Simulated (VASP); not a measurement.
# VO2 with LDA + U: from relaxation to properties

Aim: relax VO2 with LDA + U, compute its properties on that cell and hold them against experiment. The steps: relaxing cell and atoms (LDA + U), single point with fields (LDA + U), bands along the symmetry lines (LDA + U), density of states (LDA + U), vibrations at Γ (LDA + U), optical spectrum (LDA + U) and core-level energies (LDA + U). The start is a cell from a database of measured crystal structures.

Program: VASP 6.6.1. Level of theory: LDA, DFT+U (V d 4 eV), spin-polarised from a ferromagnetic start; plane waves and PAW (V_sv, O). Results are calculated unless marked as measured.

**What experiment says.**

“Molecular orbital formation and metastable short-range ordered structure in VO2” (2023, arxiv:2310.10193) reports for VO2, monoclinic M1, by synchrotron single-crystal XRD (untwinned single crystal, 100 K): lattice constant a (a of monoclinic cell) 5.7394 ± 0.0002 Å; lattice constant c (c of monoclinic cell) 5.3801 ± 0.0002 Å.

For VO2, monoclinic M1 (bulk crystal), “Anisotropic Infrared Response of Vanadium Dioxide Microcrystals” (2013, arxiv:1307.6022) quotes earlier work: band gap (band gap of insulating phase, approximate) about 0.6 eV [rounded literature value quoted in passing in the theory part].

Most raw output is cut from this account.

## (1) Set-up

Before any relaxation, the start is as follows. The structure is monoclinic, space group P2_1/c (No. 14). Conventional cell: a = 5.356 Å, b = 4.525 Å, c = 5.382 Å, α = 90.00°, β = 115.22°, γ = 90.00°. Nearest to V lie 6 O at 1.76 to 2.09 Å. O has 3 V at 1.85 to 2.02 Å nearest. Nearest to O lie 3 V at 1.76 to 2.09 Å. Farther neighbours and most contacts between anions are not listed.

## (2) Relaxing cell and atoms (LDA + U)

The start need not lie at this functional's minimum. ISIF = 3 frees volume, shape and positions, and EDIFFG sets the threshold on forces and stress at which the search stops. LDA, the lowest rung, knows the local density alone. A Hubbard U penalises fractional filling of the localised shell, which semilocal functionals favour.

Input file INCAR:

```
SYSTEM = VO2
PREC = Accurate
ENCUT = 520
EDIFF = 1E-06
NELM = 100
ISMEAR = 0
SIGMA = 0.05
LREAL = .FALSE.
ALGO = Normal
GGA = CA
NBANDS = 68
ISPIN = 2
MAGMOM = 2 2 2 2 0 0 0 0 0 0 0 0
LDAU = .TRUE.
LDAUTYPE = 2
LDAUL = 2 -1
LDAUU = 4 0
LDAUJ = 0 0
LDAUPRINT = 1
LASPH = .TRUE.
LMAXMIX = 4
LORBIT = 11
LWAVE = .FALSE.
LCHARG = .FALSE.
KPAR = 8
IBRION = 2
NSW = 60
ISIF = 3
EDIFFG = -0.01
```

Input file POSCAR:

```
VO2
1.0
    5.3560223591      0.0000000000      0.0000000000
    0.0000000000      4.5253920000      0.0000000000
   -2.2934670346      0.0000000000      4.8692806705
V O
4 8
Direct
    0.2389000000      0.0201900000      0.2124400000
    0.7611000000      0.5201900000      0.2875600000
    0.7611000000      0.9798100000      0.7875600000
    0.2389000000      0.4798100000      0.7124400000
    0.1043000000      0.7878000000      0.8988000000
    0.8957000000      0.2878000000      0.6012000000
    0.8957000000      0.2122000000      0.1012000000
    0.1043000000      0.7122000000      0.3988000000
    0.4058000000      0.2930000000      0.1040000000
    0.5942000000      0.7930000000      0.3960000000
    0.5942000000      0.7070000000      0.8960000000
    0.4058000000      0.2070000000      0.6040000000
```

Input file KPOINTS:

```
Automatic mesh
0
Gamma
4 4 4
0 0 0
```

Potentials, in the order of the species: V_sv and O (LDA family, release 64).

Launch:

```console
mpirun -np 8 vasp_std
```

Run time: 12 min. Hardware: 8 MPI ranks of Intel Xeon 6975P-C (Granite Rapids), shared host; peak memory 3.6 GiB.

The magnetic state follows from one typed start and may not be the lowest. The gap is read on the k-mesh alone, so it is an upper bound where the band edges lie off the mesh. The run keeps the 4 symmetry operations of its start, so it cannot find a distortion of lower symmetry.

Step by step (22 of 28):

```tsv
step	energy less that of the first step (eV)	largest force (eV/Å)	pressure (GPa)	volume (Å³)
1	0.0000	2.3732	1.48	118.02
2	-1.0674	0.9539	-3.69	119.56
4	-1.0846	0.8215	-3.27	119.34
5	-1.3742	1.2285	2.79	116.45
6	-1.3800	1.3651	3.96	115.94
7	-1.5335	0.4699	0.07	117.17
9	-1.5591	0.1053	-0.61	117.48
10	-1.5607	0.1339	-1.12	117.70
11	-1.5672	0.0599	0.33	117.08
13	-1.5688	0.0415	0.04	117.23
14	-1.5690	0.0392	-0.16	117.32
15	-1.5693	0.0280	0.05	117.24
16	-1.5693	0.0280	0.04	117.24
18	-1.5697	0.0161	0.05	117.23
19	-1.5698	0.0128	-0.08	117.28
20	-1.5698	0.0149	-0.14	117.30
22	-1.5700	0.0119	0.15	117.18
23	-1.5701	0.0104	0.10	117.20
24	-1.5703	0.0184	0.00	117.24
25	-1.5703	0.0229	-0.03	117.26
27	-1.5704	0.0147	0.00	117.25
28	-1.5704	0.0070	0.00	117.25
```

```tsv
cell as run	before	after	change
a (Å)	5.356	5.345	-0.2 %
b (Å)	4.525	4.435	-2.0 %
c (Å)	5.382	5.344	-0.7 %
β (°)	115.22	112.24	-2.6 %
volume (Å³/atom)	9.84	9.77	-0.7 %
```

The atoms that moved most (Å, as changes of fractional coordinates times the final cell):

```tsv
atom	dx	dy	dz	length
V3	0.021	0.090	-0.185	0.207
V4	-0.021	0.090	0.185	0.207
V2	0.021	-0.090	-0.185	0.207
V1	-0.021	-0.090	0.185	0.207
O8	-0.027	-0.053	0.005	0.060
O5	-0.027	0.053	0.005	0.060
O7	0.027	-0.053	-0.005	0.060
O6	0.027	0.053	-0.005	0.060
```

Final coordinates:

```
V O
1.0
     5.34249    0.00000    0.14802
     0.00000    4.43502    0.00000
    -2.15855    0.00000    4.88877
V O
4 8
Direct
  0.25006 0.99988 0.25000
  0.74994 0.49988 0.25000
  0.74994 0.00012 0.75000
  0.25006 0.50012 0.75000
  0.09972 0.79982 0.89999
  0.90028 0.29982 0.60001
  0.90028 0.20018 0.10001
  0.09972 0.70018 0.39999
  0.40021 0.29963 0.09974
  0.59979 0.79963 0.40026
  0.59979 0.70037 0.90026
  0.40021 0.20037 0.59974
```

A gap read on the k-mesh alone can miss the band edges.

This step gave:

* electrons: 100
* bands: 68
* irreducible k-points: 30
* symmetry operations: 4
* free energy (TOTEN): -100.7752 eV
* Fermi energy: 5.520 eV
* pressure: -2.10e-4 GPa
* moment of the cell, from the last line of the log: 4 μB
* metallic: no
* valence top at k: 0.5, 0.25, 0
* conduction bottom at k: 0, 0, 0
* least direct gap at k: 0, 0, 0
* SCF cycles over all ionic steps: 315
* gap on the k-mesh: 1.063 eV
* least direct gap on the k-mesh: 1.087 eV

Spin moment in the PAW sphere by atom:

```tsv
atom	spin moment in the PAW sphere (μB)
V1	1.05
V2	1.05
V3	1.05
V4	1.05
O5	-0.04
O6	-0.04
O7	-0.04
O8	-0.04
O9	-0.04
O10	-0.04
O11	-0.04
O12	-0.04
```

It ends with a largest force of 0.007 eV/Å and a pressure of 0.00 GPa. The volume lies -0.7 % from that of the database's start, which holds the thermal and zero-point expansion of its experiment.

## (3) Single point with fields (LDA + U)

The relaxed cell gets a fresh self-consistent run, on a basis set for its own volume, to fix the density and to check the remaining stress.

INCAR: that of step 2 with these lines changed.

```diff
@@ -23,7 +23,5 @@
 LWAVE = .FALSE.
-LCHARG = .FALSE.
-KPAR = 8
-IBRION = 2
-NSW = 60
-ISIF = 3
-EDIFFG = -0.01
+LCHARG = .TRUE.
+ISIF = 2
+LELF = .TRUE.
+LVHAR = .TRUE.
```

Input file POSCAR:

```
VO2
1.0
    5.3424908931      0.0000000000      0.1480217490
    0.0000000000      4.4350195388      0.0000000000
   -2.1585484251      0.0000000000      4.8887732970
V O
4 8
Direct
    0.2500551738      0.9998796099      0.2499998730
    0.7499448262      0.4998796099      0.2500001270
    0.7499448262      0.0001203901      0.7500001270
    0.2500551738      0.5001203901      0.7499998730
    0.0997190749      0.7998236279      0.8999944217
    0.9002809251      0.2998236279      0.6000055783
    0.9002809251      0.2001763721      0.1000055783
    0.0997190749      0.7001763721      0.3999944217
    0.4002057609      0.2996336517      0.0997437883
    0.5997942391      0.7996336517      0.4002562117
    0.5997942391      0.7003663483      0.9002562117
    0.4002057609      0.2003663483      0.5997437883
```

Input file KPOINTS:

```
Automatic mesh
0
Gamma
4 5 4
0 0 0
```

Launch:

```console
mpirun -np 8 vasp_std
```

Run time: 47 s. Hardware: 8 MPI ranks; peak memory 1.4 GiB.

With spin, VASP writes an ELF for each channel.

This step gave:

- SCF cycles: 20
- bands: 72
- free energy (TOTEN): -100.7750 eV
- Fermi energy: 5.397 eV
- pressure: 0.07455 GPa
- valence top at k: 0.5, 0.2, 0
- gap on the k-mesh: 1.044 eV

Valence electrons inside each PAW sphere by angular momentum. Sphere charges, by row:

```tsv
atom	s (e)	p (e)	d (e)	tot (e)
V1	2.303	6.361	2.795	11.46
V2	2.303	6.361	2.795	11.46
V3	2.303	6.361	2.795	11.46
V4	2.303	6.361	2.795	11.46
O5	1.559	3.494	0	5.052
O6	1.559	3.494	0	5.052
O7	1.559	3.494	0	5.052
O8	1.559	3.494	0	5.052
O9	1.559	3.494	0	5.052
O10	1.559	3.494	0	5.052
O11	1.559	3.494	0	5.052
O12	1.559	3.494	0	5.052
```

Spin density in the ac plane at fractional y = 0.000, with atoms of V within 0.2 Å of it.

Values in e/Å³, 14 rows by 15 columns, each cell a mean:
```
0.0 0.0 0.0 0.0 0.0 0.0 0.0 0.0 0.0 0.0 0.0 0.0 0.0 0.1 0.1
0.0 0.0 0.0 0.0 0.0 0.0 0.0 0.0 0.0 0.0 0.1 0.1 0.5 0.5 0.1
0.0 0.0 0.0 0.0 0.0 0.0 0.0 0.0 0.0 0.0 0.4 0.9 1.0 0.4 0.0
0.0 0.0 0.0 0.0 0.0 0.0 0.0 0.0 0.0 0.1 0.8 1.2 0.6 0.1 0.0
0.0 0.0 0.0 0.0 0.0 0.0 0.0 0.0 0.1 0.5 0.9 0.4 0.2 0.0 0.0
0.0 0.0 0.0 0.0 0.0 0.0 0.0 0.0 0.1 0.2 0.2 0.0 0.0 0.0 0.0
0.0 0.0 0.0 0.0 0.0 0.0 0.0 0.0 0.0 0.0 0.0 0.0 0.0 0.0 0.0
0.0 0.0 0.0 0.0 0.0 0.1 0.1 0.0 0.0 0.0 0.0 0.0 0.0 0.0 0.0
0.0 0.0 0.0 0.1 0.3 0.6 0.2 0.0 0.0 0.0 0.0 0.0 0.0 0.0 0.0
0.0 0.0 0.2 0.6 1.0 0.7 0.1 0.0 0.0 0.0 0.0 0.0 0.0 0.0 0.0
0.0 0.0 0.4 1.1 1.0 0.2 0.0 0.0 0.0 0.0 0.0 0.0 0.0 0.0 0.0
0.0 0.2 0.8 0.7 0.3 0.1 0.0 0.0 0.0 0.0 0.0 0.0 0.0 0.0 0.0
0.0 0.1 0.2 0.1 0.0 0.0 0.0 0.0 0.0 0.0 0.0 0.0 0.0 0.0 0.0
0.0 0.0 0.0 0.0 0.0 0.0 0.0 0.0 0.0 0.0 0.0 0.0 0.0 0.0 0.0
```
Columns run along a (5.3 Å), rows up along c (5.3 Å). Atoms in or near the plane, at fractional coordinates: V at (0.25, 0.25), V at (0.75, 0.75).

Valence density in the ac plane at fractional y = 0.000, with atoms of V within 0.2 Å of it. It is the smooth field of the valence electrons, not physical close to the nuclei.

Ten steps, logarithmic in the rise over the least value, from '_' (0 e/Å³) to '@' (13 e/Å³), each cell a mean:
```
::--::::..__________..::----::
::--::..__________..==**##++--
::::..________....==%%@@@@**--
....________..::::**@@@@%%++::
________..::::::--**%%%%**--..
________..::--::::==++==::..__
______..::::::::::::::::..____
____..::----::::::--::..______
__..--++##**==::----::________
..::**%%@@%%==::::::..________
::==%%@@@@##--....________....
::==##%%##==..__________..::::
::--====--..__________..::----
::::::::..____________..::::::
```
Columns run along a (5.3 Å), rows up along c (5.3 Å). Atoms in or near the plane, at fractional coordinates: V at (0.25, 0.25), V at (0.75, 0.75).

ELF of up spins in the ac plane at fractional y = 0.000, with atoms of V within 0.2 Å of it. It is the smooth field of the valence electrons, not physical close to the nuclei.

Ten even steps from '0' (0.02) to '9' (0.68), each cell a mean:
```
267510000100221
588400001135882
464100000289971
110002431598940
000026852898610
000148842542111
000135411331000
000013214762000
011468537962000
015999326630000
228887112100134
349983100001477
245310100002796
122210000002552
```
Columns run along a (5.3 Å), rows up along c (5.3 Å). Atoms in or near the plane, at fractional coordinates: V at (0.25, 0.25), V at (0.75, 0.75).

In this run the pressure is 0.07 GPa, small enough to go on.

## (4) Bands along the symmetry lines (LDA + U)

Levels along the symmetry lines show where the bands peak and cross; KPOINTS_OPT computes them in the converged potential.

Input file INCAR:

```
SYSTEM = VO2
PREC = Accurate
ENCUT = 520
EDIFF = 1E-06
NELM = 100
ISMEAR = 0
SIGMA = 0.05
LREAL = .FALSE.
ALGO = Normal
GGA = CA
NBANDS = 84
ISPIN = 2
MAGMOM = 1.051 1.051 1.051 1.051 -0.041 -0.041 -0.041 -0.041 -0.04 -0.04 -0.04 -0.04
LDAU = .TRUE.
LDAUTYPE = 2
LDAUL = 2 -1
LDAUU = 4 0
LDAUJ = 0 0
LDAUPRINT = 1
LASPH = .TRUE.
LMAXMIX = 4
LORBIT = 11
LWAVE = .FALSE.
LCHARG = .FALSE.
KPAR = 8
```

POSCAR is that of step 3.

KPOINTS is that of step 3.

Input file KPOINTS_OPT:

```
Line mode
12
Line-mode
Reciprocal
  0.00000000   0.00000000   0.00000000 GAMMA
  0.36271227   0.00000000   0.36271227 X

  0.36271227   0.00000000   0.36271227 X
  0.50000000   0.00000000   0.00000000 S

  0.50000000   0.00000000   0.00000000 S
  0.50000000   0.50000000   0.00000000 R

  0.50000000   0.50000000   0.00000000 R
  0.36271227   0.50000000   0.36271227 A

  0.36271227   0.50000000   0.36271227 A
  0.00000000   0.50000000   0.00000000 Z

  0.00000000   0.50000000   0.00000000 Z
  0.00000000   0.00000000   0.00000000 GAMMA

  0.00000000   0.00000000   0.00000000 GAMMA
  0.50000000   0.00000000  -0.50000000 Y

  0.50000000   0.00000000  -0.50000000 Y
  0.63728773   0.00000000  -0.36271227 X1

  0.63728773   0.00000000  -0.36271227 X1
  0.63728773   0.50000000  -0.36271227 A1

  0.63728773   0.50000000  -0.36271227 A1
  0.50000000   0.50000000  -0.50000000 T

  0.50000000   0.50000000  -0.50000000 T
  0.50000000   0.00000000  -0.50000000 Y

  0.00000000   0.50000000   0.00000000 Z
  0.50000000   0.50000000  -0.50000000 T
```

Launch:

```console
mpirun -np 8 vasp_std
```

Run time: 3.1 min. Hardware: 8 MPI ranks; peak memory 6.4 GiB; 24 min of CPU time.

Within 0.02 Å the cell has space group P4_2/mnm; at a tight tolerance a small distortion makes it P2_1/c.

Numbers from this step:

* SCF cycles: 21
* bands: 84
* Fermi energy: 5.600 eV
* pressure: 0.04167 GPa
* least gap on mesh and path: 1.042 eV
* least direct gap on mesh and path: 1.087 eV
* valence top at k: 0.5, 0.1818, 0

Spin up. Electronic bands along the path, in eV, zero at the valence-band top; v1 is the highest filled band, c1 the lowest empty one:

```tsv
point	v4	v3	v2	v1	c1	c2	c3	c4
Γ	-0.69	-0.61	-0.61	-0.05	1.04	1.04	1.35	1.45
0.55 of the way	-0.55	-0.44	-0.16	-0.16	1.39	1.52	1.52	2.06
X	-0.76	-0.43	-0.16	-0.16	1.79	2.04	2.04	2.62
0.55 of the way	-0.62	-0.27	-0.12	-0.06	1.47	1.65	1.91	2.31
S	-0.33	-0.33	-0.08	-0.08	1.33	1.33	1.99	1.99
0.45 of the way	-0.59	-0.59	-0.01	-0.01	1.30	1.30	2.13	2.13
R	-0.29	-0.29	-0.29	-0.29	1.75	1.75	1.76	1.76
0.45 of the way	-0.52	-0.52	-0.22	-0.22	1.56	1.56	1.79	1.79
A	-0.85	-0.85	-0.35	-0.35	1.31	1.31	1.65	1.65
0.45 of the way	-0.62	-0.62	-0.05	-0.05	1.89	1.89	2.06	2.06
Z	-0.68	-0.68	-0.50	-0.50	1.91	1.91	2.17	2.17
0.45 of the way	-0.68	-0.68	-0.46	-0.37	1.41	1.41	1.79	1.88
Γ	-0.69	-0.61	-0.61	-0.05	1.04	1.04	1.35	1.45
0.45 of the way	-0.68	-0.68	-0.47	-0.28	1.64	1.64	1.70	1.74
Y	-0.68	-0.68	-0.50	-0.50	2.17	2.17	2.32	2.32
0.45 of the way	-0.75	-0.56	-0.40	-0.40	2.07	2.15	2.15	2.58
X1	-0.76	-0.43	-0.16	-0.16	1.79	2.04	2.04	2.62
0.45 of the way	-0.59	-0.34	-0.34	-0.31	1.43	1.85	1.85	2.11
A1	-0.85	-0.85	-0.35	-0.35	1.31	1.31	1.65	1.65
0.45 of the way	-1.06	-1.06	-0.56	-0.56	1.13	1.13	1.54	1.54
T	-1.26	-1.26	-0.69	-0.69	1.04	1.04	1.48	1.48
0.45 of the way	-0.72	-0.72	-0.68	-0.68	1.65	1.65	1.77	1.77
Y	-0.68	-0.68	-0.50	-0.50	2.17	2.17	2.32	2.32
jump to Z	-0.68	-0.68	-0.50	-0.50	1.91	1.91	2.17	2.17
0.55 of the way	-0.72	-0.72	-0.68	-0.68	1.30	1.30	1.77	1.77
T	-1.26	-1.26	-0.69	-0.69	1.04	1.04	1.48	1.48
```

Of the projections kept (V, O), the largest for each band there; the rest of the weight can lie on other orbitals:

```tsv
point	v4	v3	v2	v1	c1	c2	c3	c4
Γ	V 0.94	O 0.98	O 0.98	O 1.00	V 0.98	V 0.98	V 1.00	V 1.00
X	V 0.93	V 0.84	V 0.62	V 0.62	V 0.86	V 0.87	V 0.87	V 0.87
S	V 0.74	V 0.74	V 0.63	V 0.63	V 0.95	V 0.95	V 0.85	V 0.85
R	V 0.73	V 0.73	V 0.73	V 0.73	V 0.90	V 0.90	V 0.90	V 0.90
A	V 0.79	V 0.79	V 0.81	V 0.81	V 0.93	V 0.93	V 0.95	V 0.95
Z	V 0.94	V 0.94	V 0.76	V 0.76	V 0.83	V 0.83	V 0.88	V 0.88
```

Spin down. The electronic bands at the labelled points (eV, zero at the valence-band top; v1 is the highest filled band, c1 the lowest empty one):

```tsv
point	v4	v3	v2	v1	c1	c2	c3	c4
Γ	-1.04	-0.67	-0.67	-0.14	1.79	1.79	2.16	2.23
0.55 of the way	-1.38	-1.18	-1.18	-0.61	2.17	2.21	2.21	2.70
X	-1.82	-1.77	-0.89	-0.89	2.50	2.68	2.68	3.20
0.55 of the way	-1.76	-1.17	-1.16	-0.80	2.20	2.32	2.60	2.88
S	-1.48	-1.48	-0.85	-0.84	2.07	2.07	2.66	2.66
0.45 of the way	-1.37	-1.36	-0.88	-0.88	2.05	2.05	2.71	2.71
R	-1.28	-1.28	-1.28	-1.28	2.44	2.44	2.44	2.44
0.45 of the way	-1.68	-1.68	-1.18	-1.18	2.26	2.26	2.49	2.49
A	-1.76	-1.76	-1.30	-1.30	2.03	2.03	2.39	2.39
0.45 of the way	-1.40	-1.40	-0.95	-0.95	2.54	2.54	2.73	2.73
Z	-0.96	-0.96	-0.82	-0.82	2.58	2.58	2.88	2.88
0.45 of the way	-1.07	-1.06	-1.06	-0.46	2.12	2.12	2.54	2.60
Γ	-1.04	-0.67	-0.67	-0.14	1.79	1.79	2.16	2.23
0.45 of the way	-1.51	-1.42	-1.01	-0.37	2.32	2.32	2.45	2.49
Y	-1.72	-1.72	-0.96	-0.96	2.88	2.88	3.01	3.01
0.45 of the way	-1.74	-1.74	-0.93	-0.93	2.76	2.82	2.82	3.20
X1	-1.82	-1.77	-0.89	-0.89	2.50	2.68	2.68	3.20
0.45 of the way	-1.75	-1.39	-1.27	-1.27	2.15	2.54	2.54	2.75
A1	-1.76	-1.76	-1.30	-1.30	2.03	2.03	2.39	2.39
0.45 of the way	-1.59	-1.59	-1.33	-1.33	1.87	1.87	2.30	2.30
T	-1.51	-1.51	-1.33	-1.33	1.80	1.80	2.26	2.26
0.45 of the way	-1.86	-1.86	-1.44	-1.44	2.32	2.32	2.52	2.52
Y	-1.72	-1.72	-0.96	-0.96	2.88	2.88	3.01	3.01
jump to Z	-0.96	-0.96	-0.82	-0.82	2.58	2.58	2.88	2.88
0.55 of the way	-1.43	-1.43	-1.13	-1.13	2.03	2.03	2.52	2.52
T	-1.51	-1.51	-1.33	-1.33	1.80	1.80	2.26	2.26
```

Of the projections kept (V, O), the largest for each band there; the rest of the weight can lie on other orbitals:

```tsv
point	v4	v3	v2	v1	c1	c2	c3	c4
Γ	O 0.96	O 0.98	O 0.98	O 1.00	V 0.98	V 0.98	V 1.00	V 1.00
X	O 0.86	O 0.88	O 0.97	O 0.97	V 0.89	V 0.93	V 0.93	V 0.97
S	O 0.86	O 0.86	O 0.98	O 0.98	V 0.97	V 0.97	V 0.88	V 0.88
R	O 0.89	O 0.89	O 0.89	O 0.89	V 0.92	V 0.92	V 0.92	V 0.92
A	O 0.87	O 0.87	O 0.95	O 0.95	V 0.95	V 0.95	V 0.96	V 0.96
Z	O 0.97	O 0.97	O 0.95	O 0.95	V 0.88	V 0.88	V 0.91	V 0.91
```

The path finds the gap of the mesh within 0.02 eV, so the mesh comes close to both band edges.

## (5) Density of states (LDA + U)

A density of states needs more k-points than a total energy; ISMEAR = -5 takes tetrahedra, and LORBIT projects the states on the PAW spheres. The mesh is finer than in the run before.

INCAR: that of step 4 with these lines changed.

```diff
@@ -5,3 +5,3 @@
 NELM = 100
-ISMEAR = 0
+ISMEAR = -5
 SIGMA = 0.05
@@ -25 +25,2 @@
 KPAR = 8
+NEDOS = 2001
```

POSCAR is that of step 4.

Input file KPOINTS:

```
Automatic mesh
0
Gamma
6 7 6
0 0 0
```

Launch:

```console
mpirun -np 8 vasp_std
```

Elapsed: 2.5 min, on 8 MPI ranks; peak memory 7.4 GiB; 20 min of CPU time.

This step gave:

* irreducible k-points: 80
* free energy (TOTEN): -100.7765 eV
* Fermi energy: 5.183 eV
* pressure: 0.04262 GPa
* valence top at k: 0.5, 0.1429, 0
* gap on the k-mesh: 1.046 eV

The density of states has structure finer than the step of the table below, so its rows give means over 0.5 eV, whole bins alone (the curve runs from -12.0 to 2.70 eV). Peaks (eV: height): total up -5.38: 6.27, -4.28: 6.09, -3.09: 7.53, -0.61: 8.38; total down -5.11: 7.73, -4.10: 6.23, -2.90: 6.60, 2.61: 7.74; O p up -4.28: 3.07, -3.09: 4.36, -2.44: 3.00, -1.07: 2.90; O p down -5.11: 3.84, -4.10: 3.33, -2.90: 4.08, -1.16: 3.93; V d up -4.28: 1.54, -0.61: 5.87, 1.96: 4.67, 2.61: 3.38.

States under -12.0 eV and over 2.7 eV are left out. Table of density of states by energy, zero at the valence-band top; means over each step; 7 of 12 lines; values in states/eV/cell:

```tsv
energy (eV)	total up	total down	O p up	O p down	V d up	V d down	V p up
-7.5	0	0	0	0	0	0	0
-7.0	0.134	0	0.0561	0	0.0343	0	0.00116
-6.5	1.41	0.0156	0.598	0.00780	0.421	0.00188	0.0243
-6.0	2.82	1.08	1.22	0.541	0.769	0.203	0.0882
-5.5	4.73	4.54	2.14	2.25	1.02	0.762	0.167
-5.0	4.48	6.16	2.14	3.07	1.09	1.10	0.0935
-4.5	4.12	3.77	2.04	1.94	1.12	0.873	0.0696
-4.0	4.04	4.75	2.08	2.56	0.879	1.04	0.101
-3.5	4.31	4.39	2.36	2.51	0.682	0.606	0.169
-3.0	5.53	5.38	3.18	3.31	0.831	0.525	0.278
-2.5	4.47	4.64	2.58	2.93	0.729	0.453	0.171
-2.0	4.33	4.33	2.46	2.78	0.817	0.463	0.0862
-1.5	3.87	4.51	2.35	3.08	0.602	0.319	0.0477
-1.0	3.76	3.74	2.16	2.73	0.808	0.123	0.0406
-0.5	6.26	0.674	1.63	0.512	3.94	0.00716	0.105
0.0	1.76	0.0275	0.595	0.0214	0.953	1.4e-5	0.0529
0.5	0	0	0	0	0	0	0
1.0	0.326	0	0.0164	0	0.274	0	0.00126
1.5	3.86	2.0e-4	0.268	6.1e-6	3.22	1.6e-4	0.0155
2.0	4.17	2.36	0.468	0.105	3.33	2.01	0.0234
```

The gap on this mesh is 1.05 eV. In the top eV of the valence band the largest shares in the PAW spheres are V d 46 % and O p 39 %; in the lowest eV of the conduction band, V d 83 % and O p 8 %. The rest lies in smaller channels or between the spheres.

(Part 1 of 2 ends here.)

[Lines on the potential files, build, host, timing and source positions are cut from VASP's logs without a mark.]

[Logs are printed without paths, hosts, clocks, repeated set-up lines and the standing remarks that a program may print on its own settings, such as how far it seeks lower states.]

[Hosts, paths, dates, database ids (printed as entryN), source tags and the programs' standing remarks are cut or masked in the printed files.]

[A measured line is paired with the nearest computed mode of its activity, which favours agreement.]

[In band tables of VASP the shares of atoms and orbitals are scaled to a sum of 1 inside the atoms' spheres.]
